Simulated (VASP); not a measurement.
# Dynamics of ZrO2 at finite temperature, part 2 of 3

Aim: follow ZrO2 in time and read averages from the run. The start is a cell from a database of measured crystal structures.

VASP 6.6.1; PBE; plane waves and PAW (Zr_sv, O).

So far: The structure; Relax the host.

## Step 2: Relax the host (continued)

Step by step:

| step | energy less that of the first step (eV) | largest force (eV/Å) | pressure (GPa) | volume (Å³) |
| --- | --- | --- | --- | --- |
| 1 | 0.0000 | 0.0243 | 5.65 | 66.95 |
| 2 | -0.0055 | 0.2303 | -4.79 | 70.05 |
| 3 | -0.0279 | 0.1350 | -0.06 | 68.56 |
| 4 | -0.0309 | 0.1289 | -0.04 | 68.62 |
| 5 | -0.0365 | 0.1087 | 0.09 | 68.81 |
| 6 | -0.0325 | 0.0513 | 0.59 | 69.19 |
| 7 | -0.0375 | 0.0936 | 0.21 | 68.93 |
| 8 | -0.0396 | 0.0760 | 0.17 | 69.02 |
| 9 | -0.0430 | 0.0175 | -0.11 | 69.30 |
| 10 | -0.0432 | 0.0041 | -0.14 | 69.36 |
| 11 | -0.0432 | 0.0013 | -0.17 | 69.37 |
| 12 | -0.0432 | 0.0044 | 0.03 | 69.30 |

| conventional cell, symmetrised | before | after | change |
| --- | --- | --- | --- |
| a (Å) | 3.596 | 3.622 | +0.7 % |
| b (Å) | 3.596 | 3.622 | +0.7 % |
| c (Å) | 5.177 | 5.282 | +2.0 % |
| volume (Å³/atom) | 11.16 | 11.55 | +3.5 % |

The atoms that moved most (Å, as changes of fractional coordinates times the final cell):

| atom | dx | dy | dz | length |
| --- | --- | --- | --- | --- |
| O4 | 0.000 | 0.000 | 0.051 | 0.051 |
| O6 | 0.000 | 0.000 | -0.051 | 0.051 |
| O5 | 0.000 | 0.000 | -0.051 | 0.051 |
| O3 | 0.000 | 0.000 | 0.051 | 0.051 |

The relaxed structure:

```cif
data_structure
_symmetry_space_group_name_H-M 'P 1'
_symmetry_Int_Tables_number 1
_cell_length_a 3.6221
_cell_length_b 3.6221
_cell_length_c 5.2822
_cell_angle_alpha 90.000
_cell_angle_beta 90.000
_cell_angle_gamma 90.000
_cell_volume 69.30
loop_
_atom_site_label
_atom_site_type_symbol
_atom_site_fract_x
_atom_site_fract_y
_atom_site_fract_z
_atom_site_occupancy
Zr1 Zr 0.50000 0.50000 0.50000 1
Zr2 Zr 0.00000 0.00000 0.00000 1
O3 O 0.50000 0.00000 0.80669 1
O4 O 0.50000 0.00000 0.30669 1
O5 O 0.00000 0.50000 0.69331 1
O6 O 0.00000 0.50000 0.19331 1
```

A gap read on the k-mesh alone can miss the band edges.

Numbers from this step:

```
electronic cycles                               : 88
electrons                                       : 48
free energy (TOTEN)                             : -57.3364 eV
Fermi energy                                    : 6.621 eV
labelled metallic, from the levels on this mesh : no
gap on the k-mesh                               : 4.030 eV
least direct gap on the k-mesh                  : 4.118 eV
```

The run ended after 12 ionic steps, 0.043 eV below its first step, once forces and stress met EDIFFG = -0.02.

## Step 3: Molecular dynamics

System of this step: ZrO2. The structure is tetragonal, space group P4_2/nmc (No. 137). Conventional cell: a = 3.622 Å, b = 3.622 Å, c = 5.282 Å, α = 90.00°, β = 90.00°, γ = 90.00°. Nearest to Zr lie 8 O at 2.08 to 2.43 Å. Nearest to O lie 4 Zr at 2.08 to 2.43 Å. Farther neighbours and most contacts between anions are not listed.

Few k-points, a looser threshold and, at fixed cell, a modest cutoff make many steps affordable, at some cost in the accuracy of forces and more in that of pressure. The electronic smearing is set to the highest ionic temperature of the stage, and to no less than 300 K.

INCAR

```
SYSTEM = ZrO2
PREC = Normal
ENCUT = 340
EDIFF = 1E-04
NELM = 120
ISMEAR = -1
SIGMA = 0.0431
LREAL = Auto
ALGO = VeryFast
GGA = PE
NBANDS = 120
LWAVE = .FALSE.
LCHARG = .FALSE.
NCORE = 4
IBRION = 0
NSW = 200
POTIM = 1
TEBEG = 500
TEEND = 500
ISYM = 0
ISIF = 2
NELMIN = 4
MAXMIX = 40
NBLOCK = 1
RANDOM_SEED = 627128 0 0
NWRITE = 1
MDALGO = 1
ANDERSEN_PROB = 0.1
```

POSCAR

```
ZrO2
1.0
   -3.6221409010      3.6221409010      5.2822240000
    3.6221409010     -3.6221409010      5.2822240000
    3.6221409010      3.6221409010     -5.2822240000
Zr O
8 16
Direct
    0.5000000000      0.5000000000      0.5000000000
    0.0000000000      0.0000000000      0.5000000000
    0.0000000000      0.5000000000      0.0000000000
    0.5000000000      0.0000000000      0.0000000000
    0.0000000000      0.0000000000      0.0000000000
    0.5000000000      0.5000000000      0.0000000000
    0.5000000000      0.0000000000      0.5000000000
    0.0000000000      0.5000000000      0.5000000000
    0.4033459715      0.6533459715      0.2500000000
    0.9033459715      0.1533459715      0.2500000000
    0.9033459716      0.6533459715      0.7500000000
    0.4033459716      0.1533459715      0.7500000000
    0.1533459716      0.4033459715      0.2500000000
    0.6533459716      0.9033459715      0.2500000000
    0.6533459716      0.4033459715      0.7500000000
    0.1533459716      0.9033459715      0.7500000000
    0.5966540284      0.3466540284      0.2500000000
    0.0966540284      0.8466540284      0.2500000000
    0.0966540285      0.3466540284      0.7500000000
    0.5966540285      0.8466540284      0.7500000000
    0.3466540285      0.0966540284      0.2500000000
    0.8466540285      0.5966540284      0.2500000000
    0.8466540285      0.0966540284      0.7500000000
    0.3466540285      0.5966540284      0.7500000000
```

KPOINTS

```
Automatic mesh
0
Gamma
1 1 1
0 0 0
```

The projector-augmented-wave data sets are Zr_sv and O (PBE family, release 64).

On the command line:

```sh
> mpirun -np 4 vasp_gam
```

Output:

```text
[banner, memory and clock lines left out]
running    4 mpi-ranks, on    1 nodes
 distrk:  each k-point on    4 cores,    1 groups
 distr:  one band on    4 cores,    1 groups

 POSCAR found type information on POSCAR ZrO
 POSCAR found :  2 types and      24 ions
 LDA part: xc-table for (Slater+PW92), standard interpolation
 POSCAR, INCAR and KPOINTS ok, starting setup
 FFT: planning ... GRIDC
 FFT: planning ... GRID_SOFT
 FFT: planning ... GRID
 WAVECAR not read
 prediction of wavefunctions initialized - no I/O
 entering main loop
       N       E                     dE             d eps       ncg     rms          rms(c)
RMM:   1     0.347722023401E+04    0.34772E+04   -0.72900E+04   120   0.104E+03
RMM:   2     0.129569720237E+04   -0.21815E+04   -0.24258E+04   120   0.343E+02
RMM:   3     0.217824164762E+03   -0.10779E+04   -0.11711E+04   120   0.225E+02
RMM:   4    -0.527174642743E+02   -0.27054E+03   -0.38221E+03   120   0.172E+02
RMM:   5    -0.189021061251E+03   -0.13630E+03   -0.12429E+03   120   0.813E+01
RMM:   6    -0.242398699715E+03   -0.53378E+02   -0.50102E+02   120   0.546E+01
RMM:   7    -0.259789847714E+03   -0.17391E+02   -0.17549E+02   120   0.293E+01
RMM:   8    -0.266890990635E+03   -0.71011E+01   -0.71309E+01   120   0.216E+01
RMM:   9    -0.273775822754E+03   -0.68848E+01   -0.69573E+01   428   0.134E+01
RMM:  10    -0.274800231873E+03   -0.10244E+01   -0.96198E+00   424   0.488E+00
RMM:  11    -0.275067156337E+03   -0.26692E+00   -0.24880E+00   424   0.292E+00
RMM:  12    -0.275148248583E+03   -0.81092E-01   -0.76874E-01   423   0.161E+00    0.697E+01
RMM:  13    -0.227644935856E+03    0.47503E+02   -0.22236E+02   420   0.324E+01    0.312E+01
RMM:  14    -0.227181148994E+03    0.46379E+00   -0.13726E+01   364   0.824E+00    0.129E+01
RMM:  15    -0.227419069503E+03   -0.23792E+00   -0.50598E+00   337   0.382E+00    0.286E+00
RMM:  16    -0.227538515867E+03   -0.11945E+00   -0.11566E+00   336   0.237E+00    0.951E-01
RMM:  17    -0.227580115581E+03   -0.41600E-01   -0.47656E-01   378   0.131E+00    0.580E-01
RMM:  18    -0.227596505619E+03   -0.16390E-01   -0.19937E-01   418   0.764E-01    0.418E-01
RMM:  19    -0.227602779151E+03   -0.62735E-02   -0.74990E-02   420   0.485E-01    0.221E-01
RMM:  20    -0.227606117116E+03   -0.33380E-02   -0.34981E-02   398   0.310E-01    0.145E-01
RMM:  21    -0.227607359215E+03   -0.12421E-02   -0.13689E-02   402   0.205E-01    0.884E-02
RMM:  22    -0.227607919715E+03   -0.56050E-03   -0.57930E-03   383   0.149E-01    0.631E-02
RMM:  23    -0.227608217596E+03   -0.29788E-03   -0.32519E-03   363   0.118E-01    0.107E-01
RMM:  24    -0.227608326162E+03   -0.10857E-03   -0.13846E-03   283   0.734E-02    0.853E-02
RMM:  25    -0.227608388135E+03   -0.61972E-04   -0.75569E-04   256   0.576E-02
      1 T=   499. E= -.22612599E+03 F= -.22760839E+03 E0= -.22760839E+03  EK= 0.14824E+01 SP= 0.00E+00 SK= 0.00E+00
 bond charge predicted
       N       E                     dE             d eps       ncg     rms          rms(c)
RMM:   1    -0.227568660373E+03    0.39666E-01   -0.74700E+00   240   0.781E+00    0.560E-01
RMM:   2    -0.227589439228E+03   -0.20779E-01   -0.26669E-01   269   0.170E+00    0.411E-01
RMM:   3    -0.227594258448E+03   -0.48192E-02   -0.52887E-02   405   0.523E-01    0.550E-01
RMM:   4    -0.227596565840E+03   -0.23074E-02   -0.13501E-02   414   0.288E-01    0.867E-01
RMM:   5    -0.227598916646E+03   -0.23508E-02   -0.60253E-03   405   0.180E-01    0.113E+00
RMM:   6    -0.227600119576E+03   -0.12029E-02   -0.28045E-03   362   0.113E-01    0.125E+00
RMM:   7    -0.227595778397E+03    0.43412E-02   -0.49004E-03   346   0.235E-01    0.761E-01
RMM:   8    -0.227594554507E+03    0.12239E-02   -0.36895E-03   363   0.166E-01    0.483E-01
RMM:   9    -0.227594962492E+03   -0.40798E-03   -0.99110E-04   346   0.867E-02    0.471E-01
RMM:  10    -0.227594316393E+03    0.64610E-03   -0.63749E-03   416   0.270E-01    0.204E-01
RMM:  11    -0.227594315024E+03    0.13692E-05   -0.20020E-03   301   0.171E-01    0.230E-01
RMM:  12    -0.227594183622E+03    0.13140E-03   -0.84281E-04   284   0.893E-02    0.365E-02
RMM:  13    -0.227594218955E+03   -0.35333E-04   -0.49662E-04   224   0.516E-02
      2 T=   438. E= -.22629283E+03 F= -.22759422E+03 E0= -.22759422E+03  EK= 0.13014E+01 SP= 0.00E+00 SK= 0.00E+00
[... from here on, the cycles between the ionic steps are left out ...]
      4 T=   526. E= -.22597179E+03 F= -.22753439E+03 E0= -.22753439E+03  EK= 0.15626E+01 SP= 0.00E+00 SK= 0.00E+00
      7 T=   353. E= -.22630578E+03 F= -.22735593E+03 E0= -.22735593E+03  EK= 0.10501E+01 SP= 0.00E+00 SK= 0.00E+00
     10 T=   340. E= -.22616196E+03 F= -.22717296E+03 E0= -.22717296E+03  EK= 0.10110E+01 SP= 0.00E+00 SK= 0.00E+00
     13 T=   520. E= -.22557719E+03 F= -.22712272E+03 E0= -.22712272E+03  EK= 0.15455E+01 SP= 0.00E+00 SK= 0.00E+00
     16 T=   449. E= -.22574290E+03 F= -.22707911E+03 E0= -.22707911E+03  EK= 0.13362E+01 SP= 0.00E+00 SK= 0.00E+00
     19 T=   352. E= -.22594428E+03 F= -.22698945E+03 E0= -.22698945E+03  EK= 0.10452E+01 SP= 0.00E+00 SK= 0.00E+00
     22 T=   375. E= -.22576510E+03 F= -.22688047E+03 E0= -.22688047E+03  EK= 0.11154E+01 SP= 0.00E+00 SK= 0.00E+00
     25 T=   386. E= -.22562036E+03 F= -.22676740E+03 E0= -.22676740E+03  EK= 0.11470E+01 SP= 0.00E+00 SK= 0.00E+00
     28 T=   386. E= -.22552606E+03 F= -.22667346E+03 E0= -.22667346E+03  EK= 0.11474E+01 SP= 0.00E+00 SK= 0.00E+00
     31 T=   354. E= -.22556687E+03 F= -.22661819E+03 E0= -.22661819E+03  EK= 0.10513E+01 SP= 0.00E+00 SK= 0.00E+00
     34 T=   374. E= -.22550853E+03 F= -.22662009E+03 E0= -.22662009E+03  EK= 0.11116E+01 SP= 0.00E+00 SK= 0.00E+00
     37 T=   473. E= -.22522461E+03 F= -.22663113E+03 E0= -.22663113E+03  EK= 0.14065E+01 SP= 0.00E+00 SK= 0.00E+00
     40 T=   482. E= -.22517859E+03 F= -.22661193E+03 E0= -.22661193E+03  EK= 0.14333E+01 SP= 0.00E+00 SK= 0.00E+00
     43 T=   587. E= -.22482698E+03 F= -.22657130E+03 E0= -.22657130E+03  EK= 0.17443E+01 SP= 0.00E+00 SK= 0.00E+00
     46 T=   490. E= -.22504277E+03 F= -.22650021E+03 E0= -.22650021E+03  EK= 0.14574E+01 SP= 0.00E+00 SK= 0.00E+00
[...]
WARNING in EDDRMM: call to ZHEGV failed, returncode =   8  4     41
     49 T=   466. E= -.22507042E+03 F= -.22645497E+03 E0= -.22645497E+03  EK= 0.13846E+01 SP= 0.00E+00 SK= 0.00E+00
     52 T=   513. E= -.22494117E+03 F= -.22646653E+03 E0= -.22646653E+03  EK= 0.15254E+01 SP= 0.00E+00 SK= 0.00E+00
     55 T=   413. E= -.22522143E+03 F= -.22644950E+03 E0= -.22644950E+03  EK= 0.12281E+01 SP= 0.00E+00 SK= 0.00E+00
[...]
WARNING in EDDRMM: call to ZHEGV failed, returncode =   8  4     44
     58 T=   439. E= -.22513027E+03 F= -.22643626E+03 E0= -.22643626E+03  EK= 0.13060E+01 SP= 0.00E+00 SK= 0.00E+00
     61 T=   507. E= -.22490897E+03 F= -.22641602E+03 E0= -.22641602E+03  EK= 0.15071E+01 SP= 0.00E+00 SK= 0.00E+00
     64 T=   488. E= -.22493060E+03 F= -.22638223E+03 E0= -.22638223E+03  EK= 0.14516E+01 SP= 0.00E+00 SK= 0.00E+00
     67 T=   419. E= -.22513408E+03 F= -.22638003E+03 E0= -.22638003E+03  EK= 0.12459E+01 SP= 0.00E+00 SK= 0.00E+00
     70 T=   400. E= -.22521834E+03 F= -.22640693E+03 E0= -.22640693E+03  EK= 0.11886E+01 SP= 0.00E+00 SK= 0.00E+00
     73 T=   456. E= -.22517954E+03 F= -.22653454E+03 E0= -.22653454E+03  EK= 0.13550E+01 SP= 0.00E+00 SK= 0.00E+00
     76 T=   449. E= -.22533024E+03 F= -.22666499E+03 E0= -.22666499E+03  EK= 0.13347E+01 SP= 0.00E+00 SK= 0.00E+00
[...]
WARNING in EDDRMM: call to ZHEGV failed, returncode =   8  4     39
     79 T=   524. E= -.22523010E+03 F= -.22678741E+03 E0= -.22678741E+03  EK= 0.15573E+01 SP= 0.00E+00 SK= 0.00E+00
[...]
WARNING in EDDRMM: call to ZHEGV failed, returncode =   8  4     47
WARNING in EDDRMM: call to ZHEGV failed, returncode =   6  3     66
     82 T=   475. E= -.22542765E+03 F= -.22683981E+03 E0= -.22683981E+03  EK= 0.14122E+01 SP= 0.00E+00 SK= 0.00E+00
     85 T=   461. E= -.22547590E+03 F= -.22684605E+03 E0= -.22684605E+03  EK= 0.13702E+01 SP= 0.00E+00 SK= 0.00E+00
     88 T=   396. E= -.22555095E+03 F= -.22672759E+03 E0= -.22672759E+03  EK= 0.11766E+01 SP= 0.00E+00 SK= 0.00E+00
[...]
WARNING in EDDRMM: call to ZHEGV failed, returncode =   6  3     58
     91 T=   354. E= -.22553317E+03 F= -.22658647E+03 E0= -.22658647E+03  EK= 0.10533E+01 SP= 0.00E+00 SK= 0.00E+00
     94 T=   339. E= -.22557770E+03 F= -.22658601E+03 E0= -.22658601E+03  EK= 0.10083E+01 SP= 0.00E+00 SK= 0.00E+00
     97 T=   343. E= -.22553020E+03 F= -.22655064E+03 E0= -.22655064E+03  EK= 0.10204E+01 SP= 0.00E+00 SK= 0.00E+00
[...]
WARNING in EDDRMM: call to ZHEGV failed, returncode =   6  3     65
    100 T=   409. E= -.22535614E+03 F= -.22657118E+03 E0= -.22657118E+03  EK= 0.12150E+01 SP= 0.00E+00 SK= 0.00E+00
[...]
WARNING in EDDRMM: call to ZHEGV failed, returncode =   6  3     45
    103 T=   395. E= -.22540753E+03 F= -.22658307E+03 E0= -.22658307E+03  EK= 0.11755E+01 SP= 0.00E+00 SK= 0.00E+00
    106 T=   415. E= -.22535668E+03 F= -.22659076E+03 E0= -.22659076E+03  EK= 0.12341E+01 SP= 0.00E+00 SK= 0.00E+00
    109 T=   400. E= -.22542794E+03 F= -.22661777E+03 E0= -.22661777E+03  EK= 0.11898E+01 SP= 0.00E+00 SK= 0.00E+00
    112 T=   425. E= -.22539137E+03 F= -.22665530E+03 E0= -.22665530E+03  EK= 0.12639E+01 SP= 0.00E+00 SK= 0.00E+00
    115 T=   413. E= -.22537560E+03 F= -.22660306E+03 E0= -.22660306E+03  EK= 0.12275E+01 SP= 0.00E+00 SK= 0.00E+00
    118 T=   359. E= -.22535001E+03 F= -.22641691E+03 E0= -.22641691E+03  EK= 0.10669E+01 SP= 0.00E+00 SK= 0.00E+00
    121 T=   373. E= -.22512638E+03 F= -.22623602E+03 E0= -.22623602E+03  EK= 0.11096E+01 SP= 0.00E+00 SK= 0.00E+00
    124 T=   392. E= -.22502706E+03 F= -.22619113E+03 E0= -.22619113E+03  EK= 0.11641E+01 SP= 0.00E+00 SK= 0.00E+00
[...]
WARNING in EDDRMM: call to ZHEGV failed, returncode =   6  3     63
    127 T=   315. E= -.22527069E+03 F= -.22620610E+03 E0= -.22620610E+03  EK= 0.93540E+00 SP= 0.00E+00 SK= 0.00E+00
[...]
WARNING in EDDRMM: call to ZHEGV failed, returncode =   6  3     34
WARNING in EDDRMM: call to ZHEGV failed, returncode =   6  3     40
    130 T=   303. E= -.22537117E+03 F= -.22627139E+03 E0= -.22627139E+03  EK= 0.90023E+00 SP= 0.00E+00 SK= 0.00E+00
    133 T=   360. E= -.22537122E+03 F= -.22644271E+03 E0= -.22644271E+03  EK= 0.10715E+01 SP= 0.00E+00 SK= 0.00E+00
    136 T=   629. E= -.22466913E+03 F= -.22654057E+03 E0= -.22654057E+03  EK= 0.18714E+01 SP= 0.00E+00 SK= 0.00E+00
[...]
WARNING in EDDRMM: call to ZHEGV failed, returncode =   6  3     77
    139 T=   682. E= -.22445942E+03 F= -.22648824E+03 E0= -.22648824E+03  EK= 0.20288E+01 SP= 0.00E+00 SK= 0.00E+00
    142 T=   543. E= -.22473751E+03 F= -.22635056E+03 E0= -.22635056E+03  EK= 0.16131E+01 SP= 0.00E+00 SK= 0.00E+00
    145 T=   466. E= -.22476818E+03 F= -.22615212E+03 E0= -.22615212E+03  EK= 0.13839E+01 SP= 0.00E+00 SK= 0.00E+00
    148 T=   377. E= -.22494348E+03 F= -.22606535E+03 E0= -.22606535E+03  EK= 0.11219E+01 SP= 0.00E+00 SK= 0.00E+00
    151 T=   368. E= -.22493157E+03 F= -.22602690E+03 E0= -.22602690E+03  EK= 0.10953E+01 SP= 0.00E+00 SK= 0.00E+00
    154 T=   449. E= -.22464471E+03 F= -.22598005E+03 E0= -.22598005E+03  EK= 0.13353E+01 SP= 0.00E+00 SK= 0.00E+00
    157 T=   447. E= -.22470595E+03 F= -.22603546E+03 E0= -.22603546E+03  EK= 0.13295E+01 SP= 0.00E+00 SK= 0.00E+00
[...]
WARNING in EDDRMM: call to ZHEGV failed, returncode =   6  3     85
    160 T=   473. E= -.22469300E+03 F= -.22609906E+03 E0= -.22609906E+03  EK= 0.14061E+01 SP= 0.00E+00 SK= 0.00E+00
    163 T=   492. E= -.22464055E+03 F= -.22610430E+03 E0= -.22610430E+03  EK= 0.14638E+01 SP= 0.00E+00 SK= 0.00E+00
    166 T=   377. E= -.22497709E+03 F= -.22609731E+03 E0= -.22609731E+03  EK= 0.11202E+01 SP= 0.00E+00 SK= 0.00E+00
    169 T=   402. E= -.22498710E+03 F= -.22618337E+03 E0= -.22618337E+03  EK= 0.11963E+01 SP= 0.00E+00 SK= 0.00E+00
[...]
WARNING in EDDRMM: call to ZHEGV failed, returncode =   6  3     64
    172 T=   444. E= -.22492940E+03 F= -.22625039E+03 E0= -.22625039E+03  EK= 0.13210E+01 SP= 0.00E+00 SK= 0.00E+00
    175 T=   470. E= -.22482504E+03 F= -.22622106E+03 E0= -.22622106E+03  EK= 0.13960E+01 SP= 0.00E+00 SK= 0.00E+00
    178 T=   531. E= -.22467049E+03 F= -.22624936E+03 E0= -.22624936E+03  EK= 0.15789E+01 SP= 0.00E+00 SK= 0.00E+00
    181 T=   550. E= -.22464245E+03 F= -.22627788E+03 E0= -.22627788E+03  EK= 0.16354E+01 SP= 0.00E+00 SK= 0.00E+00
    184 T=   585. E= -.22459326E+03 F= -.22633346E+03 E0= -.22633346E+03  EK= 0.17402E+01 SP= 0.00E+00 SK= 0.00E+00
    187 T=   529. E= -.22481685E+03 F= -.22638872E+03 E0= -.22638872E+03  EK= 0.15719E+01 SP= 0.00E+00 SK= 0.00E+00
    190 T=   549. E= -.22479497E+03 F= -.22642694E+03 E0= -.22642694E+03  EK= 0.16320E+01 SP= 0.00E+00 SK= 0.00E+00
    193 T=   524. E= -.22485333E+03 F= -.22641096E+03 E0= -.22641096E+03  EK= 0.15576E+01 SP= 0.00E+00 SK= 0.00E+00
    196 T=   466. E= -.22497260E+03 F= -.22635781E+03 E0= -.22635781E+03  EK= 0.13852E+01 SP= 0.00E+00 SK= 0.00E+00
    199 T=   524. E= -.22474987E+03 F= -.22630862E+03 E0= -.22630862E+03  EK= 0.15588E+01 SP= 0.00E+00 SK= 0.00E+00
 bond charge predicted
 prediction of wavefunctions
       N       E                     dE             d eps       ncg     rms          rms(c)
RMM:   1    -0.226309832284E+03   -0.12639E-02   -0.16110E+00   240   0.353E+00    0.236E-01
RMM:   2    -0.226314443649E+03   -0.46114E-02   -0.58648E-02   268   0.771E-01    0.114E-01
RMM:   3    -0.226315448882E+03   -0.10052E-02   -0.11944E-02   387   0.237E-01    0.784E-02
RMM:   4    -0.226315565509E+03   -0.11663E-03   -0.25598E-03   367   0.107E-01    0.431E-02
RMM:   5    -0.226315633016E+03   -0.67507E-04   -0.91598E-04   262   0.613E-02
    200 T=   549. E= -.22468407E+03 F= -.22631563E+03 E0= -.22631563E+03  EK= 0.16316E+01 SP= 0.00E+00 SK= 0.00E+00
 bond charge predicted
 prediction of wavefunctions
 wavefunctions rotated
```

Elapsed: 6.5 min, on 4 MPI ranks of AMD EPYC 7R43, shared host; peak memory 0.42 GiB; 26 min of CPU time.

[end of part 2 of 3]

[Lines on the potential files, build, host, timing and source positions are cut from VASP's logs without a mark.]

[Logs are printed without paths, hosts, clocks, repeated set-up lines and the standing remarks that a program may print on its own settings, such as how far it seeks lower states.]

[Hosts, paths, dates, database ids (printed as entryN), source tags and the programs' standing remarks are cut or masked in the printed files.]

[Runs that stopped without an error message from VASP are left out.]
